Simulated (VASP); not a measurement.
# LiMg2 in VASP: notebook

The runs below take LiMg2 through single point, with PBEsol.

All numbers are computed with VASP 6.6.1; they aren't measurements. Logs are shortened: lines on timing, memory, paths and dates and some standing lists are left out, and cuts for length are marked.

**1. The cell of the first run**

The typed cell holds 3 atoms: a = 5.703 Å, b = 5.614 Å, c = 3.418 Å, α = 107.49°, β = 108.32°, γ = 35.56°.

**2. Single point, PBEsol**

Input file INCAR:

```
SYSTEM = LiMg2
ALGO = Fast
EDIFF = 1E-7
ENCUT = 520
GGA = PS
ISIF = 2
ISMEAR = 0
LASPH = .True.
LCHARG = .False.
LREAL = .False.
LWAVE = .False.
NBANDS = 10
NELM = 80
PREC = Accurate
SIGMA = 0.1
```

Input file KPOINTS:

```
k-points
0
Gamma
  4 4 4
  0 0 0
```

Input file POSCAR:

```
LiMg2
1.0
    5.4110695892     -1.8009117606     -0.0311525830
    5.3648309508      1.6555172461      0.0083656881
   -1.0963250381      0.0523011650      3.2373463812
Li Mg
1 2
Direct
    0.4830778819      0.5097273964      0.4905383445
    0.8383738594      0.8507233062      0.8405603682
    0.1702219896      0.1456674872      0.1499823969
```

Potentials or basis: VASP PAW PBE potentials, release 64 (Li_sv, Mg).

Run with:

```sh
cat potpaw_PBE.64/Li_sv/POTCAR potpaw_PBE.64/Mg/POTCAR > POTCAR
mpirun -np 1 vasp_std > vasp.out
```

OUTCAR:

```text
SYSTEM = LiMg2
   EDIFF = 1E-7
   ENCUT = 520
   GGA = PS
   ISIF = 2
   ISMEAR = 0
   LASPH = .True.
   LREAL = .False.
   NELM = 80
   PREC = Accurate

 ion  position               nearest neighbor table
   1  0.483  0.510  0.491-   2 2.84   3 2.85   2 2.86   3 2.89   2 2.90   2 2.92   3 2.97   3 3.05

   2  0.838  0.851  0.841-   1 2.84   1 2.86   1 2.90   1 2.92   3 3.04   3 3.07   3 3.10   3 3.13
                             3 3.20
   3  0.170  0.146  0.150-   1 2.85   1 2.89   1 2.97   2 3.04   1 3.05   2 3.07   2 3.10   2 3.13
                             2 3.20

  LATTYP: Found a triclinic cell.
 ALAT       =     3.4183439840
 B/A-ratio  =     1.4004316279
 C/A-ratio  =     1.6463345628
 COS(alpha) =     0.0030918490
 COS(beta)  =     0.3075831958
 COS(gamma) =     0.6921027864

  Lattice vectors:

 A1 = (  -1.0963250381,   0.0523011650,   3.2373463812)
 A2 = (  -1.0500863997,  -3.4041278417,   3.1978281101)
 A3 = (   4.2685059127,   1.7078184111,   3.2457120693)

Analysis of symmetry for initial positions (statically):
=====================================================================
 Subroutine PRICEL returns:
 Original cell was already a primitive cell.

 Routine SETGRP: Setting up the symmetry group for a
 triclinic supercell.

 Subroutine GETGRP returns: Found  1 space group operations
 (whereof  1 operations were pure point group operations)
 out of a pool of  2 trial point group operations.

The static configuration has the point symmetry C_1 .

Analysis of symmetry for dynamics (positions and initial velocities):
=====================================================================
 Subroutine PRICEL returns:
 Original cell was already a primitive cell.

 Routine SETGRP: Setting up the symmetry group for a
 triclinic supercell.

 Subroutine GETGRP returns: Found  1 space group operations
 (whereof  1 operations were pure point group operations)
 out of a pool of  2 trial point group operations.

The dynamic configuration has the point symmetry C_1 .

 Subroutine INISYM returns: Found  1 space group operations
 (whereof  1 operations are pure point group operations),
 and found     1 'primitive' translations

----------------------------------------------------------------------------------------

                                     Primitive cell

  volume of cell :      60.2273

  direct lattice vectors                    reciprocal lattice vectors
     5.411069589 -1.800911761 -0.031152583     0.088980325 -0.288523410  0.034794383
     5.364830951  1.655517246  0.008365688     0.096775803  0.290289480  0.028083266
    -1.096325038  0.052301165  3.237346381     0.000606166 -0.003526568  0.309157217

  length of vectors
     5.702975342  5.614465110  3.418343984     0.303930758  0.307281968  0.309177925

  position of ions in fractional coordinates (direct lattice)
     0.483077882  0.509727396  0.490538345
     0.838373859  0.850723306  0.840560368
     0.170221990  0.145667487  0.149982397

  ion indices of the primitive-cell ions
   primitive index   ion index
                 1           1
                 2           2
                 3           3

----------------------------------------------------------------------------------------

 KPOINTS: k-points

Automatic generation of k-mesh.
 Grid dimensions read from file:
 generate k-points for:    4    4    4

 Generating k-lattice:

  Cartesian coordinates                     Fractional coordinates (reciprocal lattice)
     0.022245081 -0.072130853  0.008698596     0.250000000  0.000000000  0.000000000
     0.024193951  0.072572370  0.007020816    -0.000000000  0.250000000  0.000000000
     0.000151542 -0.000881642  0.077289304     0.000000000  0.000000000  0.250000000

  Length of vectors
     0.075982690  0.076820492  0.077294481

  Shift w.r.t. Gamma in fractional coordinates (k-lattice)
     0.000000000  0.000000000  0.000000000

 Subroutine IBZKPT returns following result:
 ===========================================

 Found     36 irreducible k-points:

 Following reciprocal coordinates:
            Coordinates               Weight
  0.000000  0.000000  0.000000      1.000000
  0.250000 -0.000000 -0.000000      2.000000
  0.500000 -0.000000 -0.000000      1.000000
  0.000000  0.250000 -0.000000      2.000000
  0.250000  0.250000 -0.000000      2.000000
  0.500000  0.250000  0.000000      2.000000
[... 16 lines left out ...]
  0.000000 -0.250000  0.250000      2.000000
  0.250000 -0.250000  0.250000      2.000000
 [... further k-points ...]
   k-points           NKPTS =     36   k-points in BZ     NKDIM =     36   number of bands    NBANDS=     10
   number of dos      NEDOS =    301   number of ions     NIONS =      3
   total plane-waves  NPLWV =  49392
   dimension x,y,z NGX =    42 NGY =   42 NGZ =   28
   dimension x,y,z NGXF=    84 NGYF=   84 NGZF=   56
   ions per type =               1   2
   NGX,Y,Z   is equivalent  to a cutoff of  12.24, 12.44, 13.62 a.u.
   NGXF,Y,Z  is equivalent  to a cutoff of  24.49, 24.87, 27.23 a.u.
 SYSTEM =  LiMg2
   PREC   = accura    normal or accurate (medium, high low for compatibility)
   ISTART =      0    job   : 0-new  1-cont  2-samecut
   ICHARG =      2    charge: 1-file 2-atom 10-const
   ISPIN  =      1    spin polarized calculation?
   LNONCOLLINEAR =      F non collinear calculations
   LSORBIT =      F    spin-orbit coupling
   LASPH  =      T    aspherical Exc in radial PAW
   ENCUT  =  520.0 eV  38.22 Ry    6.18 a.u.  10.60 10.44  6.36*2*pi/ulx,y,z
   NELM   =     80;   NELMIN=  2; NELMDL= -5     # of ELM steps
   EDIFF  = 0.1E-06   stopping-criterion for ELM
   LREAL  =      F    real-space projection
   EDIFFG = 0.1E-05   stopping-criterion for IOM
   NSW    =      0    number of steps for IOM
   IBRION =     -1    ionic relax: 0-MD 1-quasi-New 2-CG
   NFREE  =      0    steps in history (QN), initial steepest desc. (CG)
   ISIF   =      2    stress and relaxation
   ISYM   =      2    0-nonsym 1-usesym 2-fastsym
   POTIM  = 0.5000    time-step for ionic-motion
   TEBEG  =    0.0;   TEEND  =   0.0 temperature during run
   PSTRESS=    0.0 pullay stress
   NELECT =       7.0000    total number of electrons
   NUPDOWN=      -1.0000    fix difference up-down
   EMIN   =  10.00;   EMAX   =-10.00  energy-range for DOS
   EFERMI =   0.00;   METHOD = LEGACY
   ISMEAR =     0;   SIGMA  =   0.10  broadening in eV -4-tet -1-fermi 0-gaus
   EFERMI_NEDOS =   21; number of points for ismear=-14 and -15
   IALGO  =     68    algorithm
   IMIX   =      4    mixing-type and parameters
     AMIX     =   0.40;   BMIX     =  1.00
     AMIX_MAG =   1.60;   BMIX_MAG =  1.00
  volume/ion in A,a.u.               =      20.08       135.48
  Fermi-wavevector in a.u.,A,eV,Ry     =   0.798932  1.509762  8.684490  0.638292
  Thomas-Fermi vector in A             =   1.905938
   LORBIT       =      0    0 simple, 1 ext, 2 COOP (PROOUT), +10 PAW based schemes
   GGA     = PS    functional components
   LHFCALC =     F    Hartree Fock is set to
   AEXX    =    0.0000 exact exchange contribution
   IVDW    =     0    specifies the selected vdW correction
   LEPSILON=     F    determine dielectric tensor
   LRPA    =     F    only Hartree local field effects (RPA)
 non-spin polarized calculation
 RMM-DIIS sequential band-by-band and
 Gauss-broadening in eV      SIGMA  =   0.10
  energy-cutoff  :      520.00
  volume of cell :       60.23
 maximum number of plane-waves:      1635
   NGX = 21   NGY = 21   NGZ = 13

 number of electron       6.9999999 magnetization

 Free energy of the ion-electron system (eV)
  ---------------------------------------------------
  ext. energy  EPLUGINS =         0.00000000
  ---------------------------------------------------
  free energy    TOTEN  =        -5.48481488 eV

  energy without entropy =       -5.47182587  energy(sigma->0) =       -5.47832037

 E-fermi :   2.6638     XC(G=0):  -8.3878

 val. band max:        2.6252309425   @ k =   0.5000   0.2500   0.0000
 cond. band min:       2.6673497236   @ k =   0.2500   0.5000  -0.0000
 fundamental gap:      0.0421187810
 Fermi energy:         2.6637930313

 k-point     1 :       0.0000    0.0000    0.0000
  band No.  band energies     occupation
      1     -43.2080      2.00000
      2      -3.9940      2.00000
      3       1.2160      2.00000
      4       1.6553      2.00000
      5       7.8964      0.00000
      6       8.2562      0.00000
      7       8.3689      0.00000
      8       8.4680      0.00000
      9       8.7113      0.00000
     10       9.4893      0.00000

 k-point     2 :       0.2500   -0.0000   -0.0000
  band No.  band energies     occupation
      1     -43.2071      2.00000
      2      -3.1892      2.00000
      3       0.9223      2.00000
      4       2.7771      0.10915
      5       3.9309      0.00000
      6       5.0766      0.00000
      7       8.5616      0.00000
      8       9.8093      0.00000
      9      10.5103      0.00000
     10      11.9942      0.00000

 k-point     3 :       0.5000   -0.0000   -0.0000
  band No.  band energies     occupation
      1     -43.2062      2.00000
      2      -1.0921      2.00000
      3      -0.4834      2.00000
      4       1.4437      2.00000
      5       3.0826      0.00000
      6       6.6767      0.00000
      7       7.6204      0.00000
      8       9.8658      0.00000
      9      10.6610      0.00000
     10      11.8059      0.00000

 k-point     4 :       0.0000    0.2500   -0.0000
  band No.  band energies     occupation
      1     -43.2071      2.00000
      2      -3.1750      2.00000
      3       0.8217      2.00000
      4       2.8940      0.00113
      5       4.0175      0.00000
      6       4.9126      0.00000
      7       8.5000      0.00000
      8       9.9146      0.00000
      9      10.4729      0.00000
     10      12.1652      0.00000

 k-point     5 :       0.2500    0.2500   -0.0000
  band No.  band energies     occupation
      1     -43.2080      2.00000
      2      -3.6995      2.00000
      3      -0.7834      2.00000
      4       4.2503      0.00000
      5       7.1766      0.00000
      6       7.5088      0.00000
      7       7.7917      0.00000
      8       9.7171      0.00000
      9      10.0733      0.00000
     10      10.3674      0.00000

 k-point     6 :       0.5000    0.2500    0.0000
  band No.  band energies     occupation
      1     -43.2071      2.00000
      2      -2.6379      2.00000
      3      -0.9088      2.00000
      4       2.6252      1.41449
      5       6.5421      0.00000
      6       6.9157      0.00000
      7       7.9301      0.00000
      8       9.1505      0.00000
      9       9.5014      0.00000
     10      11.6238      0.00000
[... 183 lines left out ...]
 k-point    21 :       0.5000    0.5000    0.2500
  band No.  band energies     occupation
      1     -43.2069      2.00000
      2      -2.6090      2.00000
      3      -0.9112      2.00000
      4       2.7683      0.13949
      5       6.6055      0.00000
      6       6.9401      0.00000
      7       7.6904      0.00000
      8       9.2698      0.00000
      9       9.5277      0.00000
     10      11.3405      0.00000

 k-point    22 :      -0.2500    0.5000    0.2500
  band No.  band energies     occupation
      1     -43.2061      2.00000
      2      -2.1491      2.00000
      3       0.5695      2.00000
      4       3.0564      0.00000
      5       3.9359      0.00000
      6       5.6704      0.00000
      7       6.3348      0.00000
      8       7.3271      0.00000
      9       9.7692      0.00000
     10      11.2092      0.00000

 k-point    23 :       0.0000   -0.2500    0.2500
  band No.  band energies     occupation
      1     -43.2061      2.00000
      2      -2.4640      2.00000
      3       2.6208      1.45669
      4       2.7100      0.51375
      5       3.9641      0.00000
      6       4.1371      0.00000
      7       5.1525      0.00000
      8       6.5485      0.00000
      9       9.6168      0.00000
     10      13.9450      0.00000

 k-point    24 :       0.2500   -0.2500    0.2500
  band No.  band energies     occupation
      1     -43.2052      2.00000
      2      -0.3049      2.00000
      3       0.3162      2.00000
      4       1.7493      2.00000
      5       4.1244      0.00000
      6       5.6938      0.00000
      7       6.0595      0.00000
      8       7.0827      0.00000
      9       7.6293      0.00000
     10       9.5998      0.00000

 [... further k-points ...]
[... 5 lines left out ...]
  --------------------------------------------------------------------------------------
  -------------------------------------------------------------------------------------
  Total        0.7919088      0.4103670     -0.0012477      0.0732193      0.0424543      0.3268385
  in kB       21.0664975     10.9166559     -0.0331912      1.9477935      1.1293759      8.6946155
  external PRESSURE =      10.6499874 kB  Pullay stress =       0.0000000 kB

 VOLUME and BASIS-vectors are now :
 -----------------------------------------------------------------------------
  energy-cutoff  :      520.00
  volume of cell :       60.23
      direct lattice vectors                 reciprocal lattice vectors
     5.411069589 -1.800911761 -0.031152583     0.088980325 -0.288523410  0.034794383
     5.364830951  1.655517246  0.008365688     0.096775803  0.290289480  0.028083266
    -1.096325038  0.052301165  3.237346381     0.000606166 -0.003526568  0.309157217

 POSITION                                       TOTAL-FORCE (eV/Angst)
 -----------------------------------------------------------------------------------
      4.81078     -0.00046      1.57726         0.073173     -0.121608      0.042382
      8.17896     -0.05749      2.70218        -0.007771     -0.040108     -0.024997
      1.53814     -0.05756      0.48146        -0.065402      0.161716     -0.017385
 -----------------------------------------------------------------------------------
    total drift:                                0.000292      0.000074      0.000083

  FREE ENERGIE OF THE ION-ELECTRON SYSTEM (eV)
  ---------------------------------------------------
  free  energy   TOTEN  =        -5.4848148759 eV

  energy  without entropy=       -5.4718258688  energy(sigma->0) =       -5.47832037
```

Run time: 2 min. Hardware: 1 thread of AMD EPYC 7R43 (Zen 3), shared host; peak memory 0.17 GiB.

Results:

```
Free energy            : -5.4848 eV
Largest force          : 0.175 eV/Å
Band gap on the k mesh : zero (an odd number of electrons rules out a gap without spin polarisation)
```

Forces on the atoms (eV/Å):
```
Li   0.073 -0.122  0.042
Mg  -0.008 -0.040 -0.025
Mg  -0.065  0.162 -0.017
```

Caveat: the k points lie up to 0.48 Å⁻¹ apart, too coarse for converged energies and pressures of a metal; the cutoff is under 1.25 times the usual one of these potentials, so pressure, stress and relaxed cells hold a basis-set (Pulay) error; the PAW data sets were made with another functional, which shifts forces and pressure a little.

**3. Single point, PBEsol**

Input file INCAR:

```
ALGO = Normal
EDIFF = 1E-6
ENCUT = 520
GGA = PS
ISIF = 2
ISMEAR = 0
LASPH = T
LCHARG = T
LELF = T
LREAL = F
LVHAR = T
LWAVE = F
NBANDS = 10
NELM = 60
PREC = Accurate
SIGMA = 0.1
```

Input file KPOINTS:

```
k-points
0
Gamma
  6 6 6
```

POSCAR is that of step 2.

Potentials or basis: VASP PAW PBE potentials, release 64 (Li_sv, Mg).

Run with:

```sh
cat potpaw_PBE.64/Li_sv/POTCAR potpaw_PBE.64/Mg/POTCAR > POTCAR
mpirun -np 1 vasp_std > vasp.out
```

Wall time 2.1 min (1 thread of AMD EPYC 7R43 (Zen 3), shared host); peak memory 0.21 GiB.

It converged, with:

| Property | Result |
| --- | --- |
| Free energy | -5.5262 eV |
| Largest force | 0.167 eV/Å |
| Band gap on the k mesh | zero (an odd number of electrons rules out a gap without spin polarisation) |

Forces in eV/Å, atoms in the order of the input:
```
Li   0.075 -0.133  0.038
Mg  -0.089 -0.033 -0.049
Mg   0.014  0.166  0.011
```

Levels at points of the mesh, in eV from the Fermi level:
| k point | band 2 | band 3 | band 4 | band 5 | band 6 | band 7 |
| --- | --- | --- | --- | --- | --- | --- |
| (0.00, 0.00, 0.00) | -6.16 | -0.96 | -0.53 | 5.70 | 6.06 | 6.21 |
| (0.50, 0.00, 0.00) | -3.27 | -2.64 | -0.74 | 0.90 | 4.50 | 5.44 |
| (0.00, 0.50, 0.00) | -3.24 | -2.54 | -0.91 | 0.66 | 4.81 | 5.79 |
| (0.50, 0.50, 0.00) | -5.31 | -4.16 | 4.69 | 5.01 | 5.14 | 5.28 |
| (0.00, 0.00, 0.50) | -3.18 | -2.52 | -0.80 | 0.82 | 4.77 | 5.73 |
| (0.50, 0.00, 0.50) | -0.99 | 0.15 | 0.57 | 0.68 | 1.33 | 2.21 |
| (0.00, 0.50, 0.50) | -0.71 | 0.29 | 0.40 | 0.50 | 0.94 | 2.03 |
| (0.50, 0.50, 0.50) | -3.19 | -2.55 | -0.74 | 0.89 | 4.67 | 5.63 |

Caveat: the cutoff is under 1.25 times the usual one of these potentials, so pressure, stress and relaxed cells hold a basis-set (Pulay) error; the PAW data sets were made with another functional, which shifts forces and pressure a little.

(Part 1 of 2 ends here.)
